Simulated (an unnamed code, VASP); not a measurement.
## YRh: VASP beside the unnamed code

Aim: how closely do two programs agree when they are given the same cell, functional and k mesh? The cell is taken from a series of runs on this material, whose earlier steps may have relaxed, scaled, displaced or heated it; both programs get it as it stands.

Calculated with the unnamed code; plane waves, with VASP 6.6.1 beside it; PBEsol.

## (1) Set-up

Symmetry: Pm-3m, No. 221, cubic system. Conventional cell: a = 3.383 Å, b = 3.383 Å, c = 3.383 Å, α = 90.00°, β = 90.00°, γ = 90.00°. Nearest to Y lie 8 Rh at 2.93 Å. Rh has 8 Y at 2.93 Å nearest. Farther neighbours are not listed.

## (2) VASP: relaxation of cell and atoms, PBEsol

The relaxed volume is the usual yardstick between codes: in a stiff, nearly cubic crystal its relative difference is about their pressure difference at one cell divided by the bulk modulus.

Lines of VASP's logs that name or quote its potential files are left out.

File INCAR:

```
SYSTEM = YRh
PREC = Accurate
ENCUT = 500
EDIFF = 1E-07
NELM = 120
ISMEAR = 1
SIGMA = 0.2
LREAL = .FALSE.
ALGO = Normal
GGA = PS
NBANDS = 19
LASPH = .TRUE.
LORBIT = 11
LWAVE = .FALSE.
LCHARG = .FALSE.
ISIF = 3
IBRION = 2
NSW = 80
EDIFFG = -0.005
GGA_COMPAT = .FALSE.
NELMIN = 4
KPAR = 2
```

File POSCAR:

```
YRh
1.0
    3.3834640000      0.0000000000      0.0000000000
    0.0000000000      3.3834640000      0.0000000000
    0.0000000000      0.0000000000      3.3834640000
Y Rh
1 1
Direct
    0.5000000000      0.5000000000      0.5000000000
    0.0000000000      0.0000000000      0.0000000000
```

File KPOINTS:

```
Automatic mesh
0
Gamma
12 12 12
0 0 0
```

Potentials, in the order of the species: Y_sv and Rh_pv (PBE family, release 64).

Run with:

```
$ mpirun -np 2 vasp_std
```

Numbers of over 12 decimals in the logs are rounded to 6 here.

Log:

```text
[banner, memory and clock lines left out]
running    2 mpi-ranks, on    1 nodes
 distrk:  each k-point on    1 cores,    2 groups
 distr:  one band on    1 cores,    1 groups

 POSCAR found type information on POSCAR Y Rh
 POSCAR found :  2 types and       2 ions
|                                                                             |
|               ----> ADVICE to this user running VASP <----                  |
|                                                                             |
|     You enforced a specific xc type in the INCAR file but a different       |
|     [... a line on the potential file left out ...]
|     I HOPE YOU KNOW WHAT YOU ARE DOING!                                     |
|                                                                             |

 LDA part: xc-table for (Slater+PW92), standard interpolation
 POSCAR, INCAR and KPOINTS ok, starting setup
 FFT: planning ... GRIDC
 FFT: planning ... GRID_SOFT
 FFT: planning ... GRID
 WAVECAR not read
 entering main loop
       N       E                     dE             d eps       ncg     rms          rms(c)
DAV:   1     0.196413678419E+03    0.19641E+03   -0.14727E+04  3200   0.137E+03
DAV:   2    -0.909733892281E+01   -0.20551E+03   -0.20094E+03  3460   0.381E+02
DAV:   3    -0.169391591721E+02   -0.78418E+01   -0.77592E+01  5006   0.645E+01
DAV:   4    -0.171449833526E+02   -0.20582E+00   -0.20552E+00  3707   0.753E+00
DAV:   5    -0.171508152824E+02   -0.58319E-02   -0.58314E-02  4199   0.968E-01    0.379E+01
DAV:   6    -0.166796632358E+02    0.47115E+00   -0.83830E-01  3688   0.738E+00    0.224E+01
DAV:   7    -0.167139868998E+02   -0.34324E-01   -0.19143E+00  3793   0.588E+00    0.103E+01
DAV:   8    -0.165804997445E+02    0.13349E+00   -0.11114E+00  3429   0.565E+00    0.212E+00
DAV:   9    -0.165684975030E+02    0.12002E-01   -0.83991E-02  3469   0.240E+00    0.808E-01
DAV:  10    -0.165680956193E+02    0.40188E-03   -0.42404E-03  3698   0.495E-01    0.130E-01
DAV:  11    -0.165681360288E+02   -0.40409E-04   -0.21035E-04  3555   0.116E-01    0.113E-01
DAV:  12    -0.165681363833E+02   -0.35450E-06   -0.31878E-05  3504   0.462E-02    0.315E-02
DAV:  13    -0.165681359117E+02    0.47164E-06   -0.25006E-06  3415   0.139E-02    0.199E-02
DAV:  14    -0.165681355811E+02    0.33058E-06   -0.34120E-07  3438   0.357E-03    0.230E-04
DAV:  15    -0.165681355840E+02   -0.29231E-08   -0.64694E-09  1686   0.681E-04
   1 F= -.16568136E+02 E0= -.16567211E+02  d E =-.165681E+02
 curvature:   0.00 expect dE= 0.000E+00 dE for cont linesearch  0.000E+00
 trial: gam= 0.00000 g(F)=  0.000E+00 g(S)=  0.865E-04 ort = 0.000E+00 (trialstep = 0.100E+01)
 search vector abs. value=  0.865E-04
 bond charge predicted
       N       E                     dE             d eps       ncg     rms          rms(c)
DAV:   1    -0.165720735912E+02   -0.39380E-02   -0.58165E-02  3292   0.215E+00    0.767E-01
DAV:   2    -0.165726379787E+02   -0.56439E-03   -0.90067E-02  3415   0.163E+00    0.919E-01
DAV:   3    -0.165681869399E+02    0.44510E-02   -0.25961E-02  3461   0.838E-01    0.109E-01
DAV:   4    -0.165681023549E+02    0.84585E-04   -0.12214E-03  4388   0.198E-01    0.140E-01
DAV:   5    -0.165681066345E+02   -0.42797E-05   -0.41199E-05  3679   0.401E-02    0.110E-01
DAV:   6    -0.165681221741E+02   -0.15540E-04   -0.14174E-05  3426   0.261E-02    0.382E-02
DAV:   7    -0.165681316094E+02   -0.94353E-05   -0.12974E-05  5203   0.148E-02    0.845E-03
DAV:   8    -0.165681315870E+02    0.22433E-07   -0.29798E-07  2935   0.250E-03
   2 F= -.16568132E+02 E0= -.16567211E+02  d E =0.399701E-05
 trial-energy change:    0.000004  1 .order    0.000007   -0.000086    0.000101
 step:   0.4879(harm=  0.4604)  dis= 0.00000  next Energy=   -16.568157 (dE=-0.215E-04)
 bond charge predicted
       N       E                     dE             d eps       ncg     rms          rms(c)
DAV:   1    -0.165691884678E+02   -0.10569E-02   -0.15230E-02  3292   0.110E+00    0.386E-01
DAV:   2    -0.165693266167E+02   -0.13815E-03   -0.22967E-02  3423   0.829E-01    0.472E-01
DAV:   3    -0.165681766353E+02    0.11500E-02   -0.66555E-03  3477   0.426E-01    0.510E-02
DAV:   4    -0.165681531986E+02    0.23437E-04   -0.31598E-04  4389   0.103E-01    0.694E-02
DAV:   5    -0.165681535583E+02   -0.35963E-06   -0.10297E-05  3674   0.199E-02    0.563E-02
DAV:   6    -0.165681556616E+02   -0.21034E-05   -0.26917E-06  3452   0.118E-02    0.264E-02
DAV:   7    -0.165681565374E+02   -0.87574E-06   -0.41587E-06  5120   0.972E-03    0.479E-03
DAV:   8    -0.165681565895E+02   -0.52133E-07   -0.10157E-07  2365   0.169E-03
   3 F= -.16568157E+02 E0= -.16567234E+02  d E =-.210055E-04
 curvature:  -0.23 expect dE=-0.199E-07 dE for cont linesearch -0.199E-07
 trial: gam= 0.00000 g(F)=  0.407E-64 g(S)=  0.867E-07 ort =-0.274E-05 (trialstep = 0.898E+00)
 search vector abs. value=  0.868E-07
 reached required accuracy - stopping structural energy minimisation
```

OUTCAR, selected parts (step 2):

```text
ion  position               nearest neighbor table
   1  0.500  0.500  0.500-   2 2.93   2 2.93   2 2.93   2 2.93   2 2.93   2 2.93   2 2.93   2 2.93

  LATTYP: Found a simple cubic cell.
 ALAT       =     3.3834640000

 Subroutine GETGRP returns: Found 48 space group operations
 (whereof 48 operations were pure point group operations)

The static configuration has the point symmetry O_h .

 Found     84 irreducible k-points:

   k-points           NKPTS =     84   k-points in BZ     NKDIM =     84   number of bands    NBANDS=     19

   dimension x,y,z NGX =    28 NGY =   28 NGZ =   28
   dimension x,y,z NGXF=    56 NGYF=   56 NGZF=   56

   ENCUT  =  500.0 eV  36.75 Ry    6.06 a.u.   6.17  6.17  6.17*2*pi/ulx,y,z

   NELECT =      26.0000    total number of electrons

 k-points in reciprocal lattice and weights: Automatic mesh
   0.00000000  0.00000000  0.00000000       0.001
   0.08333333  0.00000000  0.00000000       0.003
   0.16666667  0.00000000  0.00000000       0.003
   0.25000000  0.00000000  0.00000000       0.003
   0.33333333  0.00000000  0.00000000       0.003
   0.41666667  0.00000000  0.00000000       0.003
   0.50000000  0.00000000  0.00000000       0.002
   0.08333333  0.08333333  0.00000000       0.007
   0.16666667  0.08333333  0.00000000       0.014
[...]
0.50000000  0.50000000  0.41666667       0.003
   0.50000000  0.50000000  0.50000000       0.001

 average (electrostatic) potential at core
       1 -32.9855       2 -74.9648

 E-fermi :   6.7933

 k-point     1 :       0.0000    0.0000    0.0000
  band No.  band energies     occupation
    ...
      9       2.7674      2.00000
     10       2.7674      2.00000
     11       5.0900      2.00000
     12       5.0900      2.00000
     13       5.0900      2.00000
     14       9.0553     -0.00000
     15       9.0553     -0.00000
     16      12.8709      0.00000
     17      12.8709      0.00000
     18      12.8709      0.00000
    ...

 k-point     2 :       0.0833    0.0000    0.0000
  band No.  band energies     occupation
    ...
      9       2.8190      2.00000
     10       2.8605      2.00000
     11       5.0767      2.00000
     12       5.0767      2.00000
     13       5.1114      2.00000
     14       8.9406     -0.00000
     15       9.0956     -0.00000
     16      12.2584      0.00000
     17      12.2584      0.00000
     18      12.8101      0.00000
    ...

 k-point     3 :       0.1667    0.0000    0.0000
  band No.  band energies     occupation
    ...
      9       2.9687      2.00000
     10       3.1175      2.00000
     11       5.0431      2.00000
     12       5.0431      2.00000
     13       5.1710      2.00000
     14       8.6219     -0.00000
     15       9.1536     -0.00000
     16      11.2826      0.00000
     17      11.2826      0.00000
     18      12.6443      0.00000
    ...

  Total        0.0010945      0.0010945      0.0010945     -0.0000000     -0.0000000      0.0000000
  in kB        0.0453274      0.0453274      0.0453274     -0.0000000     -0.0000000      0.0000000
  external PRESSURE =       0.0453274 kB  Pullay stress =       0.0000000 kB

  energy-cutoff  :      500.00
  volume of cell :       38.69
      direct lattice vectors                 reciprocal lattice vectors
     3.382087417 -0.000000000  0.000000000     0.295675385  0.000000000 -0.000000000
    -0.000000000  3.382087417 -0.000000000     0.000000000  0.295675385  0.000000000
     0.000000000 -0.000000000  3.382087417    -0.000000000  0.000000000  0.295675385

 POSITION                                       TOTAL-FORCE (eV/Angst)
 -----------------------------------------------------------------------------------
      1.69104      1.69104      1.69104        -0.000000     -0.000000      0.000000
      0.00000      0.00000      0.00000         0.000000      0.000000      0.000000
 -----------------------------------------------------------------------------------
    total drift:                               -0.000000      0.000000      0.000000

  FREE ENERGIE OF THE ION-ELECTRON SYSTEM (eV)
  ---------------------------------------------------
  free  energy   TOTEN  =       -16.5681565895 eV

  energy  without entropy=      -16.5653893909  energy(sigma->0) =      -16.56723419

 reached required accuracy - stopping structural energy minimisation

 total charge
# of ion       s       p       d       f       tot
--------------------------------------------------
    1        2.289   6.457   1.076   0.061   9.883
    2        0.418   6.150   7.285   0.000  13.853
--------------------------------------------------
tot          2.706  12.608   8.361   0.061  23.736

[... 3 further parts left out ...]
```

## (3) the unnamed code: relaxation of cell and atoms, PBEsol

The unnamed code runs on its PAW soft_1 files.

The same cell, functional, mesh and smearing now go to the unnamed code, which takes its cutoff from its data sets.

File input.yaml:

```yaml
crystal:
  lattice:
    - [3.3834636032, 0.0, 0.0]
    - [0.0, 3.3834636032, 0.0]
    - [0.0, 0.0, 3.3834636032]
  atoms:
    - { symbol: "Y", position: [0.5, 0.5, 0.5] }
    - { symbol: Rh, position: [0.0, 0.0, 0.0] }
kpoints:
  mp_grid: { grid: [12, 12, 12] }
hamiltonian:
  xc: pbesol
  pseudopotentials: { kind: paw, paw: { folder: soft_1 }, xc_functional: pbe }
scf:
  occupations: { method: methfessel_paxton, width: 0.2 }
output:
  forces: true
  stress: true
  eigenvalues: true
relax:
  adjacent_minimum: "off"
  f_tol: 0.001
  max_steps: 60
  cell: { stress_tol: 0.01 }
```

Run with:

```
$ dft run input.yaml --threads 4 --pin off --max-ram 10240MiB --backend cpu --events-out ev --progress --plain --runs-dir out
```

Log:

```text
Engine: dft, aarch64-unknown-linux-gnu
Pseudopotentials: kind: paw
Pseudopotential: Y, paw, valence charge 11, recommended cutoff 420 eV (normal), soft_1/Y.paw
Pseudopotential: Rh, paw, valence charge 17, recommended cutoff 420 eV (normal), soft_1/Rh.paw
Functional definition: PBEsol
  exchange = pbesol_x
  correlation = pbesol_c
Crystal: 2 atoms, lattice volume = 38.733 Å³
Basis set: ecut = 420 eV, 739 PW (Γ), exchange–correlation on 48×48×48 points (8 copies of the dense FFT grid, shifted against one another)
Bands: 18, of which v1, the nominal top of the filled ones, is band 14 counted from 1 (13 counted from 0)
Symmetry: 48 space group operations
Space group: Pm-3m (ITA 221), of the structure as read, at distance tolerance 3.4e-5 Å
k-points: 84 of 1728
Non-local potential: Y, projectors of the file, l = 0: 3, l = 1: 2, l = 2: 2, l = 3: 1
Non-local potential: Rh, projectors of the file, l = 0: 3, l = 1: 2, l = 2: 2, l = 3: 1
PAW form: soft (Blöchl's): semilocal exchange-correlation on the pseudo side does not see the compensation charge
PAW frozen core: Y, regenerated for the run's functional, and the local potential with it (the file was generated under x = pbe(κ = 0.804, μ = 0.219515), c = pbe(β = 0.066725))
PAW frozen core: Rh, regenerated for the run's functional, and the local potential with it (the file was generated under x = pbe(κ = 0.804, μ = 0.219515), c = pbe(β = 0.066725))
PAW one-centre angular grid: Y, 590 points (default); XC on 64 Gauss nodes
PAW one-centre angular grid: Rh, 590 points (default); XC on 64 Gauss nodes
Initial density: superposition of atomic densities (chi_scale 0.1, normalization cell, long waves kept (reshape's long-wave potential 0.00 eV rms))
Initial wavefunctions: pseudopotential atomic-orbital guess
Functional: x = pbesol(κ = 0.804, μ = 0.123457), c = pbesol(β = 0.046)
SCF iter   1: F=—  HF=-10140.534844 eV  |F-HF|=—  |Δ(HF+E_count)|=         —  Δρ=2.65e-1  dr2=4.53e1  ethr=3.10e-3  ⟨swp⟩=4.1  Hψ=6006  notcnv=0
preconditioner: auto → none  [metal: Δε(μ)=0.012 eV  Ē_g=11.580 eV  σ=0.200 eV  W_gap=0.05  n_scr=6 (ndim 8)  ℏωp=25.3 eV  f_vac=0.000  D(μ)=0.49/eV (n_scr^D=0)  sad-step TF]
SCF iter   2: F=—  HF=-10137.717769 eV  |F-HF|=—  |Δ(HF+E_count)|=    2.82e0  S|Δr|=    0.00e0  Δρ=1.74e-1  dr2=2.10e1  ethr=3.10e-3  ⟨swp⟩=2.2  Hψ=3177  notcnv=0
SCF iter   3: F=—  HF=-10135.512568 eV  |F-HF|=—  |Δ(HF+E_count)|=    2.21e0  S|Δr|=    0.00e0  Δρ=2.59e-2  dr2=1.64e-1  ethr=3.10e-3  ⟨swp⟩=3.7  Hψ=3508  notcnv=0
SCF iter   4: F=—  HF=-10135.489640 eV  |F-HF|=—  |Δ(HF+E_count)|=   2.29e-2  S|Δr|=    0.00e0  Δρ=4.89e-3  dr2=1.20e-2  ethr=5.85e-4  ⟨swp⟩=1.1  Hψ=2168  notcnv=0
SCF iter   5: F=—  HF=-10135.488116 eV  |F-HF|=—  |Δ(HF+E_count)|=   1.52e-3  S|Δr|=    0.00e0  Δρ=1.05e-3  dr2=5.81e-4  ethr=4.29e-5  ⟨swp⟩=1.5  Hψ=1628  notcnv=0
SCF iter   6: F=—  HF=-10135.488054 eV  |F-HF|=—  |Δ(HF+E_count)|=   6.23e-5  S|Δr|=    0.00e0  Δρ=1.20e-4  dr2=1.18e-5  ethr=2.08e-6  ⟨swp⟩=1.8  Hψ=1607  notcnv=0
SCF iter   7: F=—  HF=-10135.488067 eV  |F-HF|=—  |Δ(HF+E_count)|=   1.32e-5  S|Δr|=    0.00e0  Δρ=2.39e-5  dr2=1.56e-7  ethr=4.22e-8  ⟨swp⟩=2.1  Hψ=2247  notcnv=0
SCF iter   8: F=-10135.488067 eV  HF=-10135.488067 eV  |F-HF|=5.32e-9  |Δ(HF+E_count)|=   4.41e-8  S|Δr|=    0.00e0  Δρ=5.30e-6  dr2=6.73e-9  ethr=3.57e-10  ⟨swp⟩=5.2  Hψ=6440  notcnv=0
SCF 1 converged in 8 iterations: F = -10135.488067 eV  dr2 = 6.73e-9
  greatest PAW one-centre occupation: 0.999 electrons in one spin orbital (limit 2), on the Rh atom at site 1 (counted from 0), in its partial waves of l = 0
relax step   1: F+E_penalty+E_count = -10135.48806700 eV  Δ(F+E_penalty+E_count) = +0.000e0 eV  max|allowed force component| = 1.118e-30 eV/Å  Δτ_max = 0.0000 Å  P = +0.001 GPa  Ω = 38.733 Å³  (8 SCF iters, dr2 threshold 1.00e-7 eV, accepted)
Initial density: handed on by an earlier stage of this run
Initial wavefunctions: pseudopotential atomic-orbital guess (no wavefunctions were taken with the density)
iter 1 solved again at ethr=2.55e-8 eV; its pass at ethr=3.10e-3 eV (dr2=7.15e-6 eV) is discarded
SCF iter   1: F=—  HF=-10135.488053 eV  |F-HF|=—  |Δ(HF+E_count)|=         —  Δρ=5.71e-6  dr2=7.88e-9  ethr=2.55e-8  ⟨swp⟩=3.0  Hψ=10329  notcnv=0
preconditioner: auto → none  [metal: Δε(μ)=0.071 eV  Ē_g=11.537 eV  σ=0.200 eV  W_gap=0.29  n_scr=6 (ndim 8)  ℏωp=25.3 eV  f_vac=0.000  D(μ)=1.30/eV (n_scr^D=6)]
SCF iter   2: F=—  HF=-10135.488067 eV  |F-HF|=—  |Δ(HF+E_count)|=   1.40e-5  S|Δr|=    0.00e0  Δρ=1.29e-6  dr2=3.93e-10  ethr=2.82e-11  ⟨swp⟩=2.0  Hψ=2698  notcnv=0
SCF iter   3: F=—  HF=-10135.488067 eV  |F-HF|=—  |Δ(HF+E_count)|=  5.82e-11  S|Δr|=    0.00e0  Δρ=6.12e-7  dr2=8.04e-11  ethr=1.40e-12  ⟨swp⟩=1.0  Hψ=1512  notcnv=0
SCF iter   4: F=-10135.488067 eV  HF=-10135.488067 eV  |F-HF|=0.00e0  |Δ(HF+E_count)|=  1.82e-11  S|Δr|=    0.00e0  Δρ=1.80e-8  dr2=1.22e-13  ethr=1.00e-12  ⟨swp⟩=3.9  Hψ=6271  notcnv=0
SCF 2 converged in 4 iterations: F = -10135.488067 eV  dr2 = 1.22e-13
relax step   2: F+E_penalty+E_count = -10135.48806701 eV  Δ(F+E_penalty+E_count) = -3.318e-9 eV  max|allowed force component| = 1.492e-29 eV/Å  Δτ_max = 0.0000 Å  P = +0.001 GPa  Ω = 38.733 Å³  stress off target by 1.22e-3 GPa  SCF on the basis re-selected at this cell (its energy is not comparable with the rows above)  (4 SCF iters)
basis re-selected at this cell: Δ(F+E_penalty+E_count) = -3.318e-9 eV, ΔP = +0.000 GPa vs the last step (what re-selecting the basis moved, of the pressure what is left beyond the Pulay correction that the steps carried, after the strain that the cell walked since its last selection, with what the two solves' SCF thresholds leave and, on support functions, any second-order correction that the steps lacked; it is no m [...]
SCF converged after 4 iterations
Stability not checked: this state was not tested for a lower state beside it, because cold or Methfessel-Paxton smearing, or corrected tetrahedra, fill the levels in a way that the test cannot read (fill_not_monotonic; see scf.lower_state_search)
Free energy (F): -10135.488067 eV
Harris-Foulkes:  -10135.488067 eV  (|F-HF|=0.00e0)
Internal energy: -10135.485312 eV  (E = F + TS)
E sigma→0 (E₀):  -10135.487378 eV
Entropy (-TS):   -0.002755 eV (-1.378 meV/atom)
Fermi energy:    15.923460 eV
--- Per-component energies (eV) ---
  E_band       = -230.812121
  E_kinetic    = 857.963972
  E_local      = -2424.162482  (includes V_loc(G=0)·N_el)
  E_nonlocal   = 330.945352
  E_hartree    = 897.762229
  E_xc         = -379.332003
  E_vxc        = -459.504977  (∫ρ·V_xc dr)
  E_paw        = -6305.445021  (= ΣΔE_a)
  E_vpaw       = -331.578592  (= ΣTr[D̂ρ^β])
  E_aug_tail   = 0.000138  (compensation charges beyond the density's cutoff)
  E_ewald      = -3113.642469
  E_core_change = 0.424974  (= ΣΔE_core)
  E_smearing   = -0.002755  (= −TS)
  E_closure    = 0.000000  (closes the sum)
  Σ components = -10135.488067   (vs F -10135.488067, Δ=0.00e0)
--- Forces (eV/Å), atoms counted from 1 ---
  atom   1  Y      0.00000000    -0.00000000    -0.00000000
  atom   2  Rh    -0.00000000     0.00000000    -0.00000000
  max |Σ_I F_I| component: 2.27e-29 eV/Å
--- Stress (GPa, compression-positive) ---
        0.001221       0.000000       0.000000
        0.000000       0.001221       0.000000
        0.000000       0.000000       0.001221
  P = ⅓ Tr σ = 0.0012 GPa (0.012 kbar)
--- Band table (eV; the first three rows and the last of 84) ---
  k-point 0: bands = [... 10 lower, 11.9025, 14.2214, 14.2214, 14.2214, 18.1841, 18.1841, 21.9983, 21.9983]
  k-point 1: bands = [... 10 lower, 11.9954, 14.2082, 14.2082, 14.2429, 18.0699, 18.2243, 21.3854, 21.3854]
  k-point 2: bands = [... 10 lower, 12.2521, 14.1749, 14.1749, 14.3027, 17.7527, 18.2818, 20.4109, 20.4109]
  k-point 83: bands = [... 10 lower, 13.4745, 14.8626, 14.8626, 14.8626, 15.2845, 15.2845, 20.9917, 22.9638]
--- Relaxed structure (1 steps of the walk, 1 accepted, 1 SCFs on fresh bases) ---
  F+E_penalty+E_count = -10135.48806701 eV   max|allowed force component| = 1.492e-29 eV/Å   (the final SCF, on the basis selected at the relaxed cell)
  cell:  # Å, volume = 38.7333 Å³
    - [3.3834636032, 0.0, 0.0]
    - [0.0, 3.3834636032, 0.0]
    - [0.0, 0.0, 3.3834636032]
  atoms:
    - { symbol: Y, position: [0.5, 0.5, 0.5] }
    - { symbol: Rh, position: [0.0, 0.0, 0.0] }
```

It took 3.1 s on 4 threads of Arm Neoverse N1, shared host; peak memory 0.37 GiB.

## (4) Comparison

Known differences besides the potentials themselves: the data sets hold 28 valence electrons in the unnamed code (on its PAW soft_1 files) and 26 in VASP; the cutoff is 420 eV in the unnamed code and 500 eV in VASP; the unnamed code makes its cores anew for this functional, VASP keeps those of its PBE data sets; the unnamed code adds a Pulay correction to the stress that steers its cell, VASP none. Total energies have different zeros and are not compared.

The two programs side by side:

```
                                         quantity  unnamed  VASP  difference
                                      volume (Å³)   38.73  38.69     +0.12 %
edge a after relaxation, in the typed setting (Å)   3.384  3.382     +0.04 %
```

[end of part 1 of 2]

[Lines on the potential files, build, host, timing and source positions are cut from VASP's logs without a mark.]

[Logs are printed without paths, hosts, clocks, repeated set-up lines and the standing remarks that a program may print on its own settings, such as how far it seeks lower states.]

[Hosts, paths, dates, database ids (printed as entryN), source tags and the programs' standing remarks are cut or masked in the printed files.]

[VASP runs that did not converge can be left out without a line of their own.]
